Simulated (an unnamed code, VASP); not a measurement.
# Cross-check of Ti9Al44O84 (glassy 29TiO2-71Al2O3 (mol %)) between VASP and the unnamed code

Aim: how closely do two programs agree when they are given the same cell, functional and k mesh? The cell is taken from a series of runs on this material, whose earlier steps may have relaxed, scaled, displaced or heated it; both programs get it as it stands.

Main program and level: unnamed code; plane waves, with VASP 6.6.1 beside it; PBE.

### Step 1. Starting point

The cell holds 137 atoms: 9 Ti, 44 Al and 84 O. Cell: a = 11.331 Å, b = 11.331 Å, c = 11.331 Å, α = 90.0°, β = 90.0°, γ = 90.0°. As first built, before any earlier steps moved the atoms or strained the cell (in the runner's words): 137 atoms (9 Ti, 44 Al, 84 O) placed at random at 3.12 g/cm^3, melted at 4000 K for 10 ps at fixed volume with the Morse and Coulomb pair potential with partial charges (Pedone, Malavasi, Menziani, Cormack and Segre, J. Phys. Chem. B 110, 11780 (2006)). Quenched from 4000 K to 300 K at 100 K/ps and fixed volume, held 10 ps at zero pressure.

### Step 2. VASP: single point, PBE

With cell and atoms fixed, the geometry can't cause a difference; cores, projectors, grids and the points listed under the comparison can.

Lines of VASP's logs that name or quote its potential files are left out.

INCAR

```
SYSTEM = Ti9Al44O84
PREC = Accurate
ENCUT = 600
EDIFF = 1E-06
NELM = 120
ISMEAR = 0
SIGMA = 0.01
LREAL = Auto
ALGO = Normal
GGA = PE
NBANDS = 467
LASPH = .TRUE.
LORBIT = 11
LWAVE = .FALSE.
LCHARG = .FALSE.
ISIF = 2
GGA_COMPAT = .FALSE.
EFERMI = MIDGAP
```

POSCAR

```
Ti9Al44O84
1.0
   11.3306200000      0.0000000000      0.0000000000
    0.0000000000     11.3306200000      0.0000000000
    0.0000000000      0.0000000000     11.3306200000
Ti Al O
9 44 84
Direct
    0.1739700000      0.9444100000      0.4436600000
    0.8252400000      0.6575000000      0.0369200000
    0.3702900000      0.6511300000      0.2197900000
    0.2394800000      0.9773600000      0.0966400000
    0.1276800000      0.8976400000      0.8487100000
    0.9466500000      0.0249300000      0.6440100000
    0.5560600000      0.2709100000      0.8794500000
    0.8888100000      0.6142300000      0.3178500000
    0.0211200000      0.6177800000      0.8599300000
    0.5662000000      0.5431000000      0.4018300000
    0.2919900000      0.3346600000      0.4464600000
    0.7180400000      0.9475400000      0.0871100000
    0.4967400000      0.1072700000      0.5115700000
    0.2245000000      0.1462100000      0.6427400000
    0.9507900000      0.0261600000      0.0739600000
    0.1106800000      0.1332400000      0.2833600000
    0.3806800000      0.0475600000      0.8716700000
    0.6895500000      0.7432900000      0.3216200000
    0.1453700000      0.4565000000      0.0498100000
    0.9335600000      0.3277700000      0.2227700000
    0.7928400000      0.1775700000      0.4079500000
    0.5622900000      0.2835300000      0.3340500000
    0.8978300000      0.9261300000      0.3240200000
    0.1157700000      0.2285300000      0.0642000000
    0.3927700000      0.1069400000      0.3026300000
    0.7276600000      0.2439800000      0.1477800000
    0.3179300000      0.5773300000      0.5227900000
    0.4916800000      0.8629200000      0.1339800000
    0.0969900000      0.7046700000      0.1322200000
    0.5142300000      0.1110200000      0.0753600000
[... 101 atom lines left out ...]
    0.3478400000      0.5684500000      0.8758200000
    0.8271500000      0.1075200000      0.7238000000
    0.7795800000      0.0227200000      0.3586700000
    0.4351600000      0.2331100000      0.4212300000
    0.6166300000      0.8453800000      0.4276900000
    0.6125000000      0.2415700000      0.0253400000
```

KPOINTS

```
Automatic mesh
0
Gamma
1 1 1
0 0 0
```

The projector-augmented-wave data sets are Ti_sv, Al and O (PBE family, release 64).

Command:

```sh
export OMP_NUM_THREADS=3
mpirun -np 1 vasp_gam
```

Numbers of over 12 decimals in the logs are rounded to 6 here.

The program printed:

```text
[banner, memory and clock lines left out]
running    1 mpi-ranks, on    1 nodes
[...]
Offloading initialized ...    1 GPUs detected
[...]
LDA part: xc-table for (Slater+PW92), standard interpolation
 POSCAR, INCAR and KPOINTS ok, starting setup
[...]
entering main loop
       N       E                     dE             d eps       ncg     rms          rms(c)
DAV:   1     0.984875583173E+04    0.98488E+04   -0.46080E+05   934   0.190E+03
DAV:   2     0.280315873972E+03   -0.95684E+04   -0.89314E+04  1078   0.487E+02
DAV:   3    -0.112365068925E+04   -0.14040E+04   -0.13767E+04  1049   0.196E+02
DAV:   4    -0.121512426837E+04   -0.91474E+02   -0.90937E+02  1292   0.511E+01
[...]
DAV:  19    -0.102609173989E+04    0.31953E-05   -0.21634E-05  1100   0.108E-02    0.119E-02
DAV:  20    -0.102609173880E+04    0.10949E-05   -0.13007E-05  1044   0.779E-03    0.618E-03
DAV:  21    -0.102609173830E+04    0.49466E-06   -0.19221E-06   700   0.495E-03
   1 F= -.10260917E+04 E0= -.10260917E+04  d E =0.000000E+00
```

Hardware: 1 × NVIDIA H100 80GB HBM3 (shared with other runs) with 1 MPI rank × 3 threads of AMD EPYC 7R13 (Zen 3), shared host.

From OUTCAR (step 2):

```text
  Total       48.9026015     54.9976838     57.3711463     -6.9837097    -11.3822362     -1.8564521
  in kB       53.8618816     60.5750746     63.1892333     -7.6919374    -12.5365244     -2.0447175
  external PRESSURE =      59.2087299 kB  Pullay stress =       0.0000000 kB

 POSITION                                       TOTAL-FORCE (eV/Angst)
 -----------------------------------------------------------------------------------
      1.97119     10.70075      5.02694        -0.437881     -0.035084      1.336756
      9.35048      7.44988      0.41833        -1.037320      0.795868      2.149186
      4.19562      7.37771      2.49036        -0.901380      1.097794     -1.099823
      2.71346     11.07409      1.09499        -0.382714     -3.041255      0.187715
[...]
5.34647      7.23823      5.43994        -1.237549     -0.111669     -0.201824
      6.36713     10.92578      0.23318         0.738807     -1.039864     -0.141944
      2.51007      4.30541      8.74882         0.670372     -0.515167     -0.350727
      5.03578     11.00747      8.63280         0.718077      0.653762      0.380463
      2.15656      6.68484      1.36115         1.505624     -2.023681     -0.552462
      7.11552      4.08390      2.34385        -1.291090      1.731575      1.225232
      0.37357      2.87945      3.93648         0.027785      0.726860      1.048472
      9.56610      3.53776      0.71326        -0.427431      0.292039      0.788226
      3.49969      6.84483      7.65712        -0.699901      1.160487     -1.319438
[...]
-----------------------------------------------------------------------------------
    total drift:                               -0.017795      0.008898     -0.019983

  FREE ENERGIE OF THE ION-ELECTRON SYSTEM (eV)
  ---------------------------------------------------
  free  energy   TOTEN  =     -1026.0917383008 eV

  energy  without entropy=    -1026.0917383008  energy(sigma->0) =    -1026.09173830

[... 3 further parts left out ...]
[key lines of the parts left out:]
E-fermi :   5.9854
```

This run has no spin polarisation, so a moment on Ti, if there is one, isn't seen.

### Step 3. The unnamed code: single point, PBE

The unnamed code runs on its default PAW (the set named soft_2) files.

The same cell, functional and mesh now go to the unnamed code, which takes its cutoff from its data sets.

input.yaml

```yaml
crystal:
  lattice:
    - [11.33062, 0.0, 0.0]
    - [0.0, 11.33062, 0.0]
    - [0.0, 0.0, 11.33062]
  atoms:
    - { symbol: Ti, position: [0.17397, 0.94441, 0.44366] }
    - { symbol: Ti, position: [0.82524, 0.6575, 0.03692] }
    - { symbol: Ti, position: [0.37029, 0.65113, 0.21979] }
    - { symbol: Ti, position: [0.23948, 0.97736, 0.09664] }
    - { symbol: Ti, position: [0.12768, 0.89764, 0.84871] }
    - { symbol: Ti, position: [0.94665, 0.02493, 0.64401] }
    - { symbol: Ti, position: [0.55606, 0.27091, 0.87945] }
    - { symbol: Ti, position: [0.88881, 0.61423, 0.31785] }
    - { symbol: Ti, position: [0.02112, 0.61778, 0.85993] }
    - { symbol: Al, position: [0.5662, 0.5431, 0.40183] }
    - { symbol: Al, position: [0.29199, 0.33466, 0.44646] }
    - { symbol: Al, position: [0.71804, 0.94754, 0.08711] }
    - { symbol: Al, position: [0.49674, 0.10727, 0.51157] }
    - { symbol: Al, position: [0.2245, 0.14621, 0.64274] }
    - { symbol: Al, position: [0.95079, 0.02616, 0.07396] }
    - { symbol: Al, position: [0.11068, 0.13324, 0.28336] }
    - { symbol: Al, position: [0.38068, 0.04756, 0.87167] }
    - { symbol: Al, position: [0.68955, 0.74329, 0.32162] }
    - { symbol: Al, position: [0.14537, 0.4565, 0.04981] }
    - { symbol: Al, position: [0.93356, 0.32777, 0.22277] }
    - { symbol: Al, position: [0.79284, 0.17757, 0.40795] }
    - { symbol: Al, position: [0.56229, 0.28353, 0.33405] }
    - { symbol: Al, position: [0.89783, 0.92613, 0.32402] }
    - { symbol: Al, position: [0.11577, 0.22853, 0.0642] }
    - { symbol: Al, position: [0.39277, 0.10694, 0.30263] }
    - { symbol: Al, position: [0.72766, 0.24398, 0.14778] }
    - { symbol: Al, position: [0.31793, 0.57733, 0.52279] }
    - { symbol: Al, position: [0.49168, 0.86292, 0.13398] }
    - { symbol: Al, position: [0.09699, 0.70467, 0.13222] }
    - { symbol: Al, position: [0.51423, 0.11102, 0.07536] }
[... 101 atom lines left out ...]
    - { symbol: O, position: [0.34784, 0.56845, 0.87582] }
    - { symbol: O, position: [0.82715, 0.10752, 0.7238] }
    - { symbol: O, position: [0.77958, 0.02272, 0.35867] }
    - { symbol: O, position: [0.43516, 0.23311, 0.42123] }
    - { symbol: O, position: [0.61663, 0.84538, 0.42769] }
    - { symbol: O, position: [0.6125, 0.24157, 0.02534] }
kpoints:
  mp_grid: { grid: [1, 1, 1] }
hamiltonian:
  xc: pbe
scf:
  occupations: { method: fixed }
output:
  forces: true
  stress: true
  populations: true
  dos:
    method: { smearing: { sigma: 0.1 } }
    de: 0.1
    projected: { site_lists: { Al: [Al], O: [O], Ti: [Ti] } }
  eigenvalues: true
  write_density: true
  write_potential: true
  volumetric_format: npy
  elf: true
```

Command:

```sh
dft run input.yaml --threads 4 --pin off --max-ram 8192MiB --backend cpu --events-out ev --progress --plain --runs-dir out
```

The program printed:

```text
Engine: dft, aarch64-unknown-linux-gnu
Pseudopotentials: kind: paw
Pseudopotential: Ti, paw, valence charge 12, recommended cutoff 420 eV (normal), Ti.paw
Pseudopotential: Al, paw, valence charge 3, recommended cutoff 420 eV (normal), Al.paw
Pseudopotential: O, paw, valence charge 6, recommended cutoff 420 eV (normal), O.paw
Functional definition: PBE
  parameter kappa = 0.804
  parameter beta = 0.066725
  exchange = pbe_x(kappa = kappa, mu = beta*pi^2/3)
  correlation = pbe_c(beta = beta)
Crystal: 137 atoms, lattice volume = 1454.658 Å³
Basis set: ecut = 420 eV, 28425 PW (Γ), exchange–correlation on 160×160×160 points (8 copies of the dense FFT grid, shifted against one another)
Bands: 509, of which v1, the nominal top of the filled ones, is band 372 counted from 1 (371 counted from 0)
Symmetry: 1 space group operations
Space group: P1 (ITA 1), of the structure as read, at distance tolerance 1.1e-4 Å
k-points: 1
Non-local potential: Ti, projectors of the file, l = 0: 3, l = 1: 2, l = 2: 3, l = 3: 1
Non-local potential: Al, projectors of the file, l = 0: 2, l = 1: 2, l = 2: 1
Non-local potential: O, projectors of the file, l = 0: 2, l = 1: 2, l = 2: 1
PAW form: soft (Blöchl's): semilocal exchange-correlation on the pseudo side does not see the compensation charge
PAW one-centre angular grid: Ti, 590 points (default); XC on 64 Gauss nodes
PAW one-centre angular grid: Al, 110 points (default); XC on 64 Gauss nodes
PAW one-centre angular grid: O, 110 points (default); XC on 64 Gauss nodes
Initial density: superposition of atomic densities (neutral atoms: chi_scale 0, normalization atom), corrected by the library's trained network
Initial wavefunctions: pseudopotential atomic-orbital guess
Functional: x = pbe(κ = 0.804, μ = 0.219515), c = pbe(β = 0.066725)
SCF iter   1: F=—  HF=-93975.349282 eV  |F-HF|=—  |Δ(HF+E_count)|=         —  Δρ=4.16e-3  dr2=2.68e-1  ethr=1.77e-3  ⟨swp⟩=5.0  Hψ=1788  notcnv=0  defer=135
preconditioner: auto → Resta (q_TF=auto, 2.440 Å⁻¹)  ε∞=4.4  [insulator: Δε(μ)=1.771 eV  Ē_g=13.670 eV  n_scr=364 (ndim 8)  ℏωp=25.2 eV  f_vac=0.032  ε∞_Penn≈4.4]
SCF iter   2: F=—  HF=-93975.315125 eV  |F-HF|=—  |Δ(HF+E_count)|=   3.42e-2  Δρ=2.20e-3  dr2=6.89e-2  ethr=3.60e-5  ⟨swp⟩=2.0  Hψ=845  notcnv=0  defer=134
SCF iter   3: F=—  HF=-93975.313830 eV  |F-HF|=—  |Δ(HF+E_count)|=   1.30e-3  Δρ=1.27e-3  dr2=3.08e-2  ethr=9.26e-6  ⟨swp⟩=3.0  Hψ=745  notcnv=0  defer=135
SCF iter   4: F=—  HF=-93975.312265 eV  |F-HF|=—  |Δ(HF+E_count)|=   1.56e-3  Δρ=7.02e-4  dr2=9.69e-3  ethr=4.14e-6  ⟨swp⟩=3.0  Hψ=753  notcnv=0  defer=135
SCF iter   5: F=—  HF=-93975.310885 eV  |F-HF|=—  |Δ(HF+E_count)|=   1.38e-3  Δρ=2.38e-4  dr2=8.39e-4  ethr=1.30e-6  ⟨swp⟩=2.0  Hψ=742  notcnv=0  defer=135
SCF iter   6: F=—  HF=-93975.310905 eV  |F-HF|=—  |Δ(HF+E_count)|=   2.01e-5  Δρ=1.58e-4  dr2=3.99e-4  ethr=1.13e-7  ⟨swp⟩=2.0  Hψ=748  notcnv=0  defer=133
SCF iter   7: F=—  HF=-93975.310900 eV  |F-HF|=—  |Δ(HF+E_count)|=   5.24e-6  Δρ=5.79e-5  dr2=5.16e-5  ethr=5.36e-8  ⟨swp⟩=2.0  Hψ=749  notcnv=0  defer=133
SCF iter   8: F=—  HF=-93975.308069 eV  |F-HF|=—  |Δ(HF+E_count)|=   2.83e-3  Δρ=2.49e-5  dr2=9.08e-6  ethr=6.93e-9  ⟨swp⟩=2.0  Hψ=880  notcnv=0  defer=132
SCF iter   9: F=—  HF=-93975.308073 eV  |F-HF|=—  |Δ(HF+E_count)|=   3.98e-6  Δρ=1.30e-5  dr2=2.72e-6  ethr=1.22e-9  ⟨swp⟩=2.0  Hψ=749  notcnv=0  defer=132
SCF iter  10: F=—  HF=-93975.308074 eV  |F-HF|=—  |Δ(HF+E_count)|=   1.18e-6  Δρ=7.71e-6  dr2=9.87e-7  ethr=3.65e-10  ⟨swp⟩=2.0  Hψ=746  notcnv=0  defer=132
SCF iter  11: F=—  HF=-93975.308074 eV  |F-HF|=—  |Δ(HF+E_count)|=   2.48e-7  Δρ=2.71e-6  dr2=1.14e-7  ethr=1.33e-10  ⟨swp⟩=2.0  Hψ=731  notcnv=0  defer=132
SCF iter  12: F=-93975.308074 eV  HF=-93975.308074 eV  |F-HF|=5.76e-9  |Δ(HF+E_count)|=   6.32e-8  Δρ=1.61e-6  dr2=4.02e-8  ethr=1.34e-11  ⟨swp⟩=20.0  Hψ=4305  notcnv=0
SCF 1 converged in 12 iterations: F = -93975.308074 eV  dr2 = 4.02e-8
  greatest PAW one-centre occupation: 0.999 electrons in one spin orbital (limit 2), on the Ti atom at site 3 (counted from 0), in its partial waves of l = 0
SCF converged after 12 iterations
Free energy (F): -93975.308074 eV
Harris-Foulkes:  -93975.308074 eV  (|F-HF|=5.76e-9)
Internal energy: -93975.308074 eV  (E = F + TS)
E sigma→0 (E₀):  -93975.308074 eV
Fermi energy:    7.109598 eV
--- Per-component energies (eV) ---
  E_band       = -2605.228137
  E_kinetic    = 18541.524261
  E_local      = -46302.379430  (includes V_loc(G=0)·N_el)
  E_nonlocal   = 4488.154962
  E_hartree    = 17902.228247
  E_xc         = -8925.904119
  E_vxc        = -10416.110895  (∫ρ·V_xc dr)
  E_paw        = -43298.199708  (= ΣΔE_a)
  E_vpaw       = -4721.077640  (= ΣTr[D̂ρ^β])
  E_aug_tail   = 0.211496  (compensation charges beyond the density's cutoff)
  E_ewald      = -36380.943782
  E_smearing   = -0.000000  (= −TS)
  E_closure    = 0.000000  (closes the sum)
[...]
atom 129  O     -1.35677423    -0.25876127     1.22551543
  atom 130  O     -1.95357830    -1.44037957    -0.61395154
  atom 131  O      0.43008571     0.75222727    -1.06256633
  atom 132  O      0.01936419    -0.35153881     2.35374621
  atom 133  O     -1.50985359    -0.07778010     1.43769220
  atom 134  O      1.61970423    -0.46998037     0.67606251
  atom 135  O     -1.90362800    -0.56240538    -1.08727709
  atom 136  O      1.62078295    -1.00274504     0.44212121
  atom 137  O     -0.03242877    -0.15634778    -0.56693956
  max |Σ_I F_I| component: 3.75e-5 eV/Å
--- Stress (GPa, compression-positive) ---
        5.507616      -0.747369      -0.214061
       -0.747359       6.147458      -1.262144
       -0.214064      -1.262139       6.466947
  P = ⅓ Tr σ = 6.0407 GPa (60.407 kbar)
--- Band table (eV) ---
  k-point 0: bands = [... 368 lower, 6.2683, 6.3644, 6.4507, 7.1096, 8.6073, 8.6701, 8.8444, 8.9198, ... 133 higher]
--- Löwdin populations: 137 sites ---
  site symbol       q [e]
     0     Ti     10.5504
     1     Ti     10.6266
     2     Ti     10.4853
     3     Ti     10.5642
     4     Ti     10.5601
     5     Ti     10.5897
     6     Ti     10.5697
     7     Ti     10.6002
     8     Ti     10.6485
     9     Al      1.6581
    10     Al      1.6643
    11     Al      1.7463
    12     Al      1.7185
    13     Al      1.7291
    14     Al      1.6568
    15     Al      1.7368
    16     Al      1.6767
    17     Al      1.7576
    18     Al      1.6894
    19     Al      1.6935
    20     Al      1.6189
    21     Al      1.6941
    22     Al      1.6630
    23     Al      1.7371
[...]
129      O      6.8162
   130      O      6.8134
   131      O      6.8499
   132      O      6.7210
   133      O      6.8592
   134      O      6.7926
   135      O      6.7996
   136      O      6.6460
  spilling = 0.007136 (of n_electrons = 744.000000)
```

Wall time 34 s (4 threads of Arm Neoverse V2, shared host); peak memory 2.2 GiB.

In the SCF lines HF is the Harris–Foulkes energy and dr2 the Hartree energy of the density residual, in eV; the loop may stop once dr2 is under the threshold and the program's other checks hold. Hψ counts applications of the Hamiltonian.

### Step 4. Differences

Known differences besides the potentials themselves: fixed occupations in the unnamed code, narrow Gaussian smearing in VASP; the cutoff is 420 eV in the unnamed code and 600 eV in VASP (PREC = Accurate, projectors in real space). Total energies have different zeros and are not compared.

Compared:

```
              quantity  unnamed  VASP  difference
        pressure (GPa)    6.04   5.92       +0.12
gap on the k mesh (eV)   1.498  1.474      +0.024
```

Forces on 10 of the 137 atoms, those with the largest forces and the largest differences (eV/Å; atoms numbered as in POSCAR):

```
atom         unnamed x, y, z            VASP x, y, z
 Ti6    0.895, 0.846, -0.448    1.028, 0.960, -0.434
 Ti8    -1.540, 0.231, 1.691    -1.628, 0.317, 1.785
Al10     0.756, 3.804, 0.511     0.784, 3.845, 0.510
Al40    3.013, -2.706, 3.042    3.082, -2.751, 3.076
Al51    0.327, 2.068, -3.812    0.334, 2.070, -3.831
 O55   -0.254, 4.121, -1.379   -0.249, 4.144, -1.395
 O72   -3.343, 2.761, -2.219   -3.406, 2.804, -2.245
 O97   -3.355, 0.527, -0.649   -3.466, 0.597, -0.691
 O99  -0.920, -0.143, -1.224  -1.040, -0.257, -1.281
O125    0.087, 1.934, -3.143    0.102, 1.952, -3.228
```

The forces differ by 32 meV/Å r.m.s., which is 2.6 % of the r.m.s. force of 1.221 eV/Å (both taken over all components). A gap on the mesh is an upper bound, since the band edges may lie between its points.

### Step 5. Outcome

```yaml
r_m_s_force_difference_single_point_pbe: 2.6 % of the r.m.s. force
```

What this shows: The r.m.s. force difference is 2.6 % of the r.m.s. force (single point, PBE), within the 3 % picked in this series as the mark of a large difference. Such differences can come from data sets, numerical settings and the points named under the comparisons, not from the functional's error against experiment.

[Lines on the potential files, build, host, timing and source positions are cut from VASP's logs without a mark.]

[Logs are printed without paths, hosts, clocks, repeated set-up lines and the standing remarks that a program may print on its own settings, such as how far it seeks lower states.]

[Hosts, paths, dates, database ids (printed as entryN), source tags and the programs' standing remarks are cut or masked in the printed files.]

[VASP runs that did not converge can be left out without a line of their own.]
